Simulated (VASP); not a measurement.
# Zr2Al in VASP: reference runs

Aim: a first look at Zr2Al with PBE, on the cell as given.

All numbers are computed with VASP 6.6.1; they aren't measurements. Logs are shortened: lines on timing, memory, paths and dates and some standing lists are left out, and cuts for length are marked.

### Step 1. The cell of the first run

The cell holds a slab with vacuum, 12 atoms: a = 4.900 Å, b = 4.900 Å, c = 25.387 Å, α = 90.00°, β = 90.00°, γ = 120.00°.

### Step 2. Single point, PBE (the (0 0 1) slab of Zr2Al, cut from the database cell, not relaxed)

INCAR reads:

```
ALGO = Normal
DIPOL = 0.5 0.5 0.490
EDIFF = 1E-7
ENCUT = 520
GGA = PE
IDIPOL = 3
ISIF = 2
ISMEAR = -1
LASPH = True
LCHARG = True
LDIPOL = True
LELF = True
LREAL = False
LVACPOTAV = True
LVHAR = True
LWAVE = False
NBANDS = 66
NELM = 100
PREC = Accurate
SIGMA = 0.05
```

KPOINTS reads:

```
k-points
0
Gamma
  6 6 1
```

POSCAR reads:

```
Zr2Al
1.0
    4.8997767790      0.0000000000      0.0000000000
   -2.4498883895      4.2433311635      0.0000000000
    0.0000000000      0.0000000000     25.3873979125
Zr Al
8 4
Direct
    0.6666666700      0.3333333400      0.2954221628
    0.0000000000      0.0000000000      0.3538729735
    0.3333333300      0.6666666600      0.4123237841
    0.0000000000      0.0000000000      0.4707745947
    0.6666666700      0.3333333400      0.5292254053
    0.0000000000      0.0000000000      0.5876762159
    0.3333333300      0.6666666600      0.6461270265
    0.0000000000      0.0000000000      0.7045778372
    0.3333333300      0.6666666600      0.2954221628
    0.6666666700      0.3333333400      0.4123237841
    0.3333333300      0.6666666600      0.5292254053
    0.6666666700      0.3333333400      0.6461270265
```

Potentials or basis: VASP PAW PBE potentials, release 64 (Zr_sv, Al).

Command:

```bash
$ cat potpaw_PBE.64/Zr_sv/POTCAR potpaw_PBE.64/Al/POTCAR > POTCAR
$ mpirun -np 1 vasp_std > vasp.out
```

OUTCAR:

```text
EDIFF = 1E-7
   ENCUT = 520
   GGA = PE
   ISIF = 2
   ISMEAR = -1
   LASPH = True
   LREAL = False
   NELM = 100
   PREC = Accurate

 ion  position               nearest neighbor table
   1  0.667  0.333  0.295-   9 2.83   9 2.83   9 2.83  10 2.97   2 3.19   2 3.19   2 3.19
   2  0.000  0.000  0.354-   4 2.97   3 3.19  10 3.19   1 3.19   9 3.19  10 3.19   3 3.19  10 3.19
                             3 3.19   1 3.19   9 3.19   9 3.19   1 3.19
   3  0.333  0.667  0.412-  10 2.83  10 2.83  10 2.83  11 2.97   9 2.97   4 3.19   2 3.19   4 3.19
                             2 3.19   2 3.19   4 3.19
   4  0.000  0.000  0.471-   6 2.97   2 2.97  11 3.19   5 3.19   3 3.19  10 3.19   5 3.19  11 3.19
                            11 3.19   5 3.19   3 3.19  10 3.19  10 3.19   3 3.19
   5  0.667  0.333  0.529-  11 2.83  11 2.83  11 2.83  10 2.97  12 2.97   4 3.19   6 3.19   4 3.19
                             4 3.19   6 3.19   6 3.19
   6  0.000  0.000  0.588-   4 2.97   8 2.97   7 3.19  11 3.19   5 3.19  12 3.19   5 3.19  12 3.19
                             7 3.19  11 3.19   7 3.19   5 3.19  11 3.19  12 3.19
   7  0.333  0.667  0.646-  12 2.83  12 2.83  12 2.83  11 2.97   6 3.19   8 3.19   6 3.19   6 3.19
                             8 3.19   8 3.19
   8  0.000  0.000  0.705-   6 2.97   7 3.19  12 3.19  12 3.19   7 3.19   7 3.19  12 3.19
   9  0.333  0.667  0.295-   1 2.83   1 2.83   1 2.83   3 2.97   2 3.19   2 3.19   2 3.19
  10  0.667  0.333  0.412-   3 2.83   3 2.83   3 2.83   5 2.97   1 2.97   2 3.19   4 3.19   2 3.19
                             4 3.19   2 3.19   4 3.19
  11  0.333  0.667  0.529-   5 2.83   5 2.83   5 2.83   3 2.97   7 2.97   4 3.19   6 3.19   4 3.19
                             4 3.19   6 3.19   6 3.19
  12  0.667  0.333  0.646-   7 2.83   7 2.83   7 2.83   5 2.97   6 3.19   8 3.19   6 3.19   6 3.19
                             8 3.19   8 3.19

  LATTYP: Found a hexagonal cell.
 ALAT       =     4.8997767790
 C/A-ratio  =     5.1813376522

  Lattice vectors:

 A1 = (   4.8997767790,   0.0000000000,   0.0000000000)
 A2 = (  -2.4498883895,   4.2433311635,   0.0000000000)
 A3 = (   0.0000000000,   0.0000000000,  25.3873979125)

Analysis of symmetry for initial positions (statically):
=====================================================================
 Subroutine PRICEL returns:
 Original cell was already a primitive cell.

 Routine SETGRP: Setting up the symmetry group for a
 hexagonal supercell.

 Subroutine GETGRP returns: Found  6 space group operations
 (whereof  6 operations were pure point group operations)
 out of a pool of 24 trial point group operations.

The static configuration has the point symmetry C_3v.

Analysis of symmetry for dynamics (positions and initial velocities):
=====================================================================
 Subroutine PRICEL returns:
 Original cell was already a primitive cell.

 Routine SETGRP: Setting up the symmetry group for a
 hexagonal supercell.

 Subroutine GETGRP returns: Found  6 space group operations
 (whereof  6 operations were pure point group operations)
 out of a pool of 24 trial point group operations.

The dynamic configuration has the point symmetry C_3v.

 Subroutine INISYM returns: Found  6 space group operations
 (whereof  6 operations are pure point group operations),
 and found     1 'primitive' translations

----------------------------------------------------------------------------------------

                                     Primitive cell

  volume of cell :     527.8389

  direct lattice vectors                    reciprocal lattice vectors
     4.899776779  0.000000000  0.000000000     0.204090930  0.117831953  0.000000000
    -2.449888389  4.243331163  0.000000000     0.000000000  0.235663907  0.000000000
     0.000000000  0.000000000 25.387397912     0.000000000  0.000000000  0.039389622

  length of vectors
     4.899776779  4.899776779 25.387397912     0.235663907  0.235663907  0.039389622

  position of ions in fractional coordinates (direct lattice)
     0.666666670  0.333333340  0.295422163
     0.000000000  0.000000000  0.353872974
     0.333333330  0.666666660  0.412323784
     0.000000000  0.000000000  0.470774595
     0.666666670  0.333333340  0.529225405
     0.000000000  0.000000000  0.587676216
     0.333333330  0.666666660  0.646127026
     0.000000000  0.000000000  0.704577837
     0.333333330  0.666666660  0.295422163
     0.666666670  0.333333340  0.412323784
     0.333333330  0.666666660  0.529225405
     0.666666670  0.333333340  0.646127026

  ion indices of the primitive-cell ions
[... 33 lines left out ...]
     0.000000000  0.000000000  0.000000000

 Subroutine IBZKPT returns following result:
 ===========================================

 Found      7 irreducible k-points:

 Following reciprocal coordinates:
            Coordinates               Weight
  0.000000  0.000000  0.000000      1.000000
  0.166667 -0.000000  0.000000      6.000000
  0.333333  0.000000  0.000000      6.000000
  0.500000  0.000000  0.000000      3.000000
  0.166667  0.166667  0.000000      6.000000
  0.333333  0.166667  0.000000     12.000000
  0.333333  0.333333  0.000000      2.000000
   k-points           NKPTS =      7   k-points in BZ     NKDIM =      7   number of bands    NBANDS=     66
   number of dos      NEDOS =    301   number of ions     NIONS =     12
   total plane-waves  NPLWV = 248832
   dimension x,y,z NGX =    36 NGY =   36 NGZ =  192
   dimension x,y,z NGXF=    72 NGYF=   72 NGZF=  384
   ions per type =               8   4
   NGX,Y,Z   is equivalent  to a cutoff of  12.21, 12.21, 12.57 a.u.
   NGXF,Y,Z  is equivalent  to a cutoff of  24.43, 24.43, 25.15 a.u.
 SYSTEM =  unknown system
   PREC   = accura    normal or accurate (medium, high low for compatibility)
   ISTART =      0    job   : 0-new  1-cont  2-samecut
   ICHARG =      2    charge: 1-file 2-atom 10-const
   ISPIN  =      1    spin polarized calculation?
   LNONCOLLINEAR =      F non collinear calculations
   LSORBIT =      F    spin-orbit coupling
   LASPH  =      T    aspherical Exc in radial PAW
   ENCUT  =  520.0 eV  38.22 Ry    6.18 a.u.   9.11  9.11 47.20*2*pi/ulx,y,z
   NELM   =    100;   NELMIN=  2; NELMDL= -5     # of ELM steps
   EDIFF  = 0.1E-06   stopping-criterion for ELM
   LREAL  =      F    real-space projection
   EDIFFG = 0.1E-05   stopping-criterion for IOM
   NSW    =      0    number of steps for IOM
   IBRION =     -1    ionic relax: 0-MD 1-quasi-New 2-CG
   NFREE  =      0    steps in history (QN), initial steepest desc. (CG)
   ISIF   =      2    stress and relaxation
   ISYM   =      2    0-nonsym 1-usesym 2-fastsym
   POTIM  = 0.5000    time-step for ionic-motion
   TEBEG  =    0.0;   TEEND  =   0.0 temperature during run
   PSTRESS=    0.0 pullay stress
   NELECT =     108.0000    total number of electrons
   NUPDOWN=      -1.0000    fix difference up-down
   EMIN   =  10.00;   EMAX   =-10.00  energy-range for DOS
   EFERMI =   0.00;   METHOD = LEGACY
   ISMEAR =    -1;   SIGMA  =   0.05  broadening in eV -4-tet -1-fermi 0-gaus
   EFERMI_NEDOS =   21; number of points for ismear=-14 and -15
   IALGO  =     38    algorithm
   IMIX   =      4    mixing-type and parameters
     AMIX     =   0.40;   BMIX     =  1.00
     AMIX_MAG =   1.60;   BMIX_MAG =  1.00
  volume/ion in A,a.u.               =      43.99       296.84
  Fermi-wavevector in a.u.,A,eV,Ry     =   0.964678  1.822977 12.661626  0.930603
  Thomas-Fermi vector in A             =   2.094330
   LORBIT       =      0    0 simple, 1 ext, 2 COOP (PROOUT), +10 PAW based schemes
   GGA     = PE    functional components
   LHFCALC =     F    Hartree Fock is set to
   AEXX    =    0.0000 exact exchange contribution
   IVDW    =     0    specifies the selected vdW correction
   LEPSILON=     F    determine dielectric tensor
   LRPA    =     F    only Hartree local field effects (RPA)
 non-spin polarized calculation
  energy-cutoff  :      520.00
  volume of cell :      527.84
 maximum number of plane-waves:     14270
   NGX = 19   NGY = 19   NGZ = 95

 dipolmoment           0.000000      0.000000      0.065542 electrons x Angstroem

 number of electron     108.0000001 magnetization

 dipolmoment           0.000000      0.000000     -0.081997 electrons x Angstroem

 Free energy of the ion-electron system (eV)
  ---------------------------------------------------
  ext. energy  EPLUGINS =         0.00000000
  ---------------------------------------------------
  free energy    TOTEN  =       -82.65007485 eV

  energy without entropy =      -82.53229208  energy(sigma->0) =      -82.59118346

 E-fermi :   2.3094     XC(G=0):  -5.9598

 val. band max:        2.2971551447   @ k =   0.1667   0.1667   0.0000
 cond. band min:       2.3609338219   @ k =   0.3333   0.1667   0.0000
 fundamental gap:      0.0637786773
 Fermi energy:         2.3094266797

 k-point     1 :       0.0000    0.0000    0.0000
  band No.  band energies     occupation
      1     -47.0139      2.00000
      2     -46.6672      2.00000
      3     -46.2524      2.00000
      4     -46.2105      2.00000
      5     -46.1565      2.00000
      6     -46.1323      2.00000
[... 472 lines left out ...]
     65       3.8571      0.00000
     66       3.9273      0.00000

------------------------ aborting loop because EDIFF is reached ----------------------------------------

  FORCE on cell =-STRESS in cart. coord.  units (eV):
  Direction    XX          YY          ZZ          XY          YZ          ZX
  --------------------------------------------------------------------------------------
  -------------------------------------------------------------------------------------
  Total       -4.8225729     -4.8225729     -3.1606164     -0.0000000      0.0000000      0.0000000
  in kB      -14.6382098    -14.6382098     -9.5935858     -0.0000000      0.0000000      0.0000000
  external PRESSURE =     -12.9566685 kB  Pullay stress =       0.0000000 kB

 VOLUME and BASIS-vectors are now :
 -----------------------------------------------------------------------------
  energy-cutoff  :      520.00
  volume of cell :      527.84
      direct lattice vectors                 reciprocal lattice vectors
     4.899776779  0.000000000  0.000000000     0.204090930  0.117831953  0.000000000
    -2.449888389  4.243331163  0.000000000     0.000000000  0.235663907  0.000000000
     0.000000000  0.000000000 25.387397912     0.000000000  0.000000000  0.039389622

 POSITION                                       TOTAL-FORCE (eV/Angst)
 -----------------------------------------------------------------------------------
      2.44989      1.41444      7.50000        -0.000000     -0.000000      0.355651
      0.00000      0.00000      8.98391         0.000000      0.000000     -0.463913
      0.00000      2.82889     10.46783         0.000000     -0.000000     -0.011572
      0.00000      0.00000     11.95174         0.000000      0.000000     -0.200180
      2.44989      1.41444     13.43566        -0.000000      0.000000     -0.168416
      0.00000      0.00000     14.91957         0.000000      0.000000      0.920928
      0.00000      2.82889     16.40348         0.000000     -0.000000     -0.454530
      0.00000      0.00000     17.88740         0.000000      0.000000     -0.713944
      0.00000      2.82889      7.50000         0.000000      0.000000      0.405353
      2.44989      1.41444     10.46783         0.000000      0.000000     -0.239886
      0.00000      2.82889     13.43566         0.000000      0.000000      0.068962
      2.44989      1.41444     16.40348         0.000000      0.000000      0.501547
 -----------------------------------------------------------------------------------
    total drift:                                0.000000     -0.000001      0.000054

  FREE ENERGIE OF THE ION-ELECTRON SYSTEM (eV)
  ---------------------------------------------------
  free  energy   TOTEN  =       -82.6500748520 eV

  energy  without entropy=      -82.5322920758  energy(sigma->0) =      -82.59118346

 vacuum level on the upper side and lower side of the slab         5.226         5.940
```

Run time: 6.9 min. Hardware: 1 thread of Intel Xeon 6975P-C (Granite Rapids), shared host; peak memory 0.62 GiB.

What came out:

* Free energy: -82.6501 eV
* Largest force: 0.921 eV/Å
* Band gap on the k mesh: none (metal or under the smearing width)
* Work function of the upper face: 2.92 eV
* Work function of the lower face: 3.63 eV

Forces in eV/Å, atoms in the order of the input:
```
Zr   0.000  0.000  0.356
Zr   0.000  0.000 -0.464
Zr   0.000  0.000 -0.012
Zr   0.000  0.000 -0.200
Zr   0.000  0.000 -0.168
Zr   0.000  0.000  0.921
Zr   0.000  0.000 -0.455
Zr   0.000  0.000 -0.714
Al   0.000  0.000  0.405
Al   0.000  0.000 -0.240
Al   0.000  0.000  0.069
Al   0.000  0.000  0.502
```

Levels at points of the mesh, in eV from the Fermi level:
```tsv
k point	band 51	band 52	band 53	band 54	band 55	band 56	band 57	band 58
(0.00, 0.00, 0.00)	-0.58	-0.58	-0.53	-0.53	-0.15	-0.15	0.11	0.27
(0.50, 0.00, 0.00)	-0.40	-0.32	-0.14	-0.03	0.13	0.24	0.44	0.55
```
